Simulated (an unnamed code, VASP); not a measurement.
# BPO4 in two plane-wave programs

Aim: how closely do two programs agree when they are given the same cell, functional and k mesh? The cell is taken from a series of runs on this material, whose earlier steps may have relaxed, scaled, displaced or heated it; both programs get it as it stands.

Method: plane waves, with VASP 6.6.1 beside it; PBEsol and PBE, in the unnamed code.

## Step 1: Set-up

Symmetry: I-4, No. 82, tetragonal system. Conventional cell: a = 4.377 Å, b = 4.377 Å, c = 6.667 Å, α = 90.00°, β = 90.00°, γ = 90.00°. Nearest to B lie 4 O at 1.47 Å. Nearest to P lie 4 O at 1.54 Å. O has 1 B at 1.47 Å and 1 P at 1.54 Å nearest. Farther neighbours and most contacts between anions are not listed.

## Step 2: unnamed code: dielectric response, PBEsol

The unnamed code runs on its default PAW (the set named soft_2) files.

The response to a field tests empty states and converges slowly with the mesh.

input.yaml reads:

```yaml
crystal:
  lattice:
    - [-2.1885635063, 2.1885635063, 3.3335897608]
    - [2.1885635063, -2.1885635063, 3.3335897608]
    - [2.1885635063, 2.1885635063, -3.3335897608]
  atoms:
    - { symbol: B, position: [0.25, 0.75, 0.5] }
    - { symbol: P, position: [0.0, 0.0, 0.0] }
    - { symbol: O, position: [0.2649072432, 0.3862640173, 0.3972040861] }
    - { symbol: O, position: [0.6137359827, 0.0109400688, 0.878643226] }
    - { symbol: O, position: [0.9890599312, 0.8677031571, 0.6027959139] }
    - { symbol: O, position: [0.1322968429, 0.7350927568, 0.121356774] }
kpoints:
  mp_grid: { grid: [6, 6, 6] }
hamiltonian:
  xc: pbesol
scf:
  occupations: { method: fixed }
output:
  eigenvalues: true
dielectric: {}
```

Launch:

```bash
> dft run input.yaml --threads 8 --pin off --max-ram 16384MiB --backend cpu --events-out ev --progress --plain --runs-dir out
```

Numbers of over 12 decimals in the logs are rounded to 6 here.

What it wrote:

```text
Engine: dft, aarch64-unknown-linux-gnu
Pseudopotentials: kind: paw
Pseudopotential: B, paw, valence charge 3, recommended cutoff 420 eV (normal), B.paw
Pseudopotential: P, paw, valence charge 5, recommended cutoff 420 eV (normal), P.paw
Pseudopotential: O, paw, valence charge 6, recommended cutoff 420 eV (normal), O.paw
Functional definition: PBEsol
  exchange = pbesol_x
  correlation = pbesol_c
Crystal: 6 atoms, lattice volume = 63.869 Å³
Basis set: ecut = 420 eV, 1275 PW (Γ), exchange–correlation on 64×64×64 points (8 copies of the dense FFT grid, shifted against one another)
Bands: 22, of which v1, the nominal top of the filled ones, is band 16 counted from 1 (15 counted from 0)
Symmetry: 4 space group operations
k-points: 112 of 216 (irreducible under 1 space group operation, time reversal used)
Non-local potential: B, projectors of the file, l = 0: 2, l = 1: 2, l = 2: 1
Non-local potential: P, projectors of the file, l = 0: 2, l = 1: 2, l = 2: 2
Non-local potential: O, projectors of the file, l = 0: 2, l = 1: 2, l = 2: 1
PAW form: soft (Blöchl's): semilocal exchange-correlation on the pseudo side does not see the compensation charge
PAW frozen core: B, regenerated for the run's functional, and the local potential with it (the file was generated under x = pbe(κ = 0.804, μ = 0.219515), c = pbe(β = 0.066725))
PAW frozen core: P, regenerated for the run's functional, and the local potential with it (the file was generated under x = pbe(κ = 0.804, μ = 0.219515), c = pbe(β = 0.066725))
PAW frozen core: O, regenerated for the run's functional, and the local potential with it (the file was generated under x = pbe(κ = 0.804, μ = 0.219515), c = pbe(β = 0.066725))
PAW one-centre angular grid: B, 110 points (default); XC on 64 Gauss nodes
PAW one-centre angular grid: P, 110 points (default); XC on 64 Gauss nodes
PAW one-centre angular grid: O, 110 points (default); XC on 64 Gauss nodes
Initial density: superposition of atomic densities (neutral atoms: chi_scale 0, normalization atom), corrected by the library's trained network
Initial wavefunctions: pseudopotential atomic-orbital guess
Functional: x = pbesol(κ = 0.804, μ = 0.123457), c = pbesol(β = 0.046)
SCF iter   1: F=—  HF=-3140.178033 eV  |F-HF|=—  |Δ(HF+E_count)|=         —  Δρ=1.12e-2  dr2=5.55e-2  ethr=1.77e-3  ⟨swp⟩=5.3  Hψ=12492  notcnv=0  defer=410
preconditioner: auto → none  [insulator: Δε(μ)=7.236 eV  Ē_g=17.870 eV  n_scr=14 (ndim 8)  ℏωp=26.3 eV  f_vac=0.135  ε∞_Penn≈3.2]
SCF iter   2: F=—  HF=-3140.164011 eV  |F-HF|=—  |Δ(HF+E_count)|=   1.40e-2  Δρ=3.63e-3  dr2=5.08e-3  ethr=1.73e-4  ⟨swp⟩=2.9  Hψ=5373  notcnv=0  defer=448
SCF iter   3: F=—  HF=-3140.162599 eV  |F-HF|=—  |Δ(HF+E_count)|=   1.41e-3  Δρ=8.84e-4  dr2=1.79e-4  ethr=1.59e-5  ⟨swp⟩=2.8  Hψ=3946  notcnv=0  defer=447
SCF iter   4: F=—  HF=-3140.162782 eV  |F-HF|=—  |Δ(HF+E_count)|=   1.83e-4  Δρ=1.91e-4  dr2=2.96e-5  ethr=5.59e-7  ⟨swp⟩=2.3  Hψ=4071  notcnv=0  defer=447
SCF iter   5: F=—  HF=-3140.162780 eV  |F-HF|=—  |Δ(HF+E_count)|=   2.05e-6  Δρ=5.91e-5  dr2=7.66e-7  ethr=9.25e-8  ⟨swp⟩=2.0  Hψ=3583  notcnv=0  defer=434
SCF iter   6: F=—  HF=-3140.162780 eV  |F-HF|=—  |Δ(HF+E_count)|=   5.87e-7  Δρ=1.28e-5  dr2=3.38e-8  ethr=2.39e-9  ⟨swp⟩=2.4  Hψ=4490  notcnv=0  defer=437
SCF iter   7: F=—  HF=-3140.162780 eV  |F-HF|=—  |Δ(HF+E_count)|=   8.28e-8  Δρ=1.76e-6  dr2=8.34e-10  ethr=1.06e-10  ⟨swp⟩=2.0  Hψ=3772  notcnv=0  defer=430
SCF iter   8: F=-3140.162780 eV  HF=-3140.162780 eV  |F-HF|=6.82e-12  |Δ(HF+E_count)|=  8.72e-10  Δρ=2.94e-7  dr2=3.33e-11  ethr=1.00e-12  ⟨swp⟩=12.8  Hψ=12586  notcnv=0
SCF 1 converged in 8 iterations: F = -3140.162780 eV  dr2 = 3.33e-11
  greatest PAW one-centre occupation: 0.863 electrons in one spin orbital (limit 2), on the O atom at site 5 (counted from 0), in its partial waves of l = 0
NSCF: frozen V_eff on 4 k-points
DFPT response loops at Γ: preconditioner auto → none (the input reference at scf.mixing.eps_inf says where Resta's filter doesn't serve); β = 0.50; Broyden in place of MSR1
SCF converged after 8 iterations
Free energy (F): -3140.162780 eV
Harris-Foulkes:  -3140.162780 eV  (|F-HF|=6.82e-12)
Internal energy: -3140.162780 eV  (E = F + TS)
E sigma→0 (E₀):  -3140.162780 eV
Fermi energy:    2.671863 eV
--- Per-component energies (eV) ---
  E_band       = -148.069608
  E_kinetic    = 837.270356
  E_local      = -1999.485247  (includes V_loc(G=0)·N_el)
  E_nonlocal   = 235.603732
  E_hartree    = 705.109537
  E_xc         = -385.626160
  E_vxc        = -474.311851  (∫ρ·V_xc dr)
  E_paw        = -1242.425246  (= ΣΔE_a)
  E_vpaw       = -157.375804  (= ΣTr[D̂ρ^β])
  E_aug_tail   = 0.010230  (compensation charges beyond the density's cutoff)
  E_ewald      = -1290.821941
  E_core_change = 0.201959  (= ΣΔE_core)
  E_smearing   = -0.000000  (= −TS)
  E_closure    = 0.000000  (closes the sum)
  Σ components = -3140.162780   (vs F -3140.162780, Δ=0.00e0)
--- Band table (eV; the first three rows and the last of 112) ---
  k-point 0: bands = [... 12 lower, 1.4641, 1.6055, 2.4658, 2.4658, 10.0027, 11.0871, 13.2649, 13.2649, ... 2 higher]
  k-point 1: bands = [... 12 lower, 1.3889, 1.5895, 2.4593, 2.5235, 10.6778, 11.4260, 12.9027, 13.2613, ... 2 higher]
  k-point 2: bands = [... 12 lower, 1.4193, 2.0504, 2.4161, 2.6105, 11.8007, 12.0633, 12.4359, 13.5178, ... 2 higher]
  k-point 111: bands = [... 12 lower, 0.5655, 0.7274, 2.6719, 2.6719, 12.2024, 12.2024, 12.5441, 12.5904, ... 2 higher]
--- Dielectric response (ions clamped): 2 representative field directions + reference, on 112 of 216 k-points (Σ response iterations 16) ---
  k mesh reduced under 1 symmetry operation, with k and −k counted as one. Each operation leaves every solved perturbation unchanged. A smaller set is not considered because the run solves the response to a homogeneous field
  ε∞ (high-frequency dielectric tensor):
        2.640396    -0.000001    -0.000000
        0.000001     2.640396    -0.000000
       -0.000000    -0.000000     2.662447
  Born effective charges Z* (e; rows j = field, columns β = displacement):
    site 0:
         2.72275   -0.56850   -0.00000
         0.56850    2.72275   -0.00000
        -0.00000   -0.00000    2.83958
    site 1:
         3.71957    0.53033   -0.00000
        -0.53033    3.71957    0.00000
        -0.00000    0.00000    3.76793
    site 2:
        -2.16142   -0.00090   -0.94654
        -0.01998   -1.05974   -0.00180
        -0.91964   -0.00742   -1.65188
    site 3:
        -1.05974    0.01998    0.00180
         0.00090   -2.16142   -0.94654
         0.00742   -0.91964   -1.65188
    site 4:
        -2.16142   -0.00090    0.94654
        -0.01998   -1.05974    0.00180
         0.91964    0.00742   -1.65188
    site 5:
        -1.05974    0.01998   -0.00180
         0.00090   -2.16142    0.94654
        -0.00742    0.91964   -1.65188
  Z* charge neutrality: 1.705e-5 e pre-enforcement
  k-mesh period / interband length: 27.3 Å / 1.03 Å = 26.50 at k = (0.0000, 0.0000, 0.0000), direct gap 7.537 eV — 14 or more, which is no proof of convergence
```

The job ended after 24 s (8 threads of Arm Neoverse N1, shared host; peak memory 0.8 GiB).

In the SCF lines HF is the Harris–Foulkes energy and dr2 the Hartree energy of the density residual, in eV; the loop may stop once dr2 is under the threshold and the program's other checks hold. Hψ counts applications of the Hamiltonian.

(Part 1 of 3 ends here.)

[Lines on the potential files, build, host, timing and source positions are cut from VASP's logs without a mark.]

[Logs are printed without paths, hosts, clocks, repeated set-up lines and the standing remarks that a program may print on its own settings, such as how far it seeks lower states.]

[Hosts, paths, dates, database ids (printed as entryN), source tags and the programs' standing remarks are cut or masked in the printed files.]

[VASP runs that did not converge can be left out without a line of their own.]
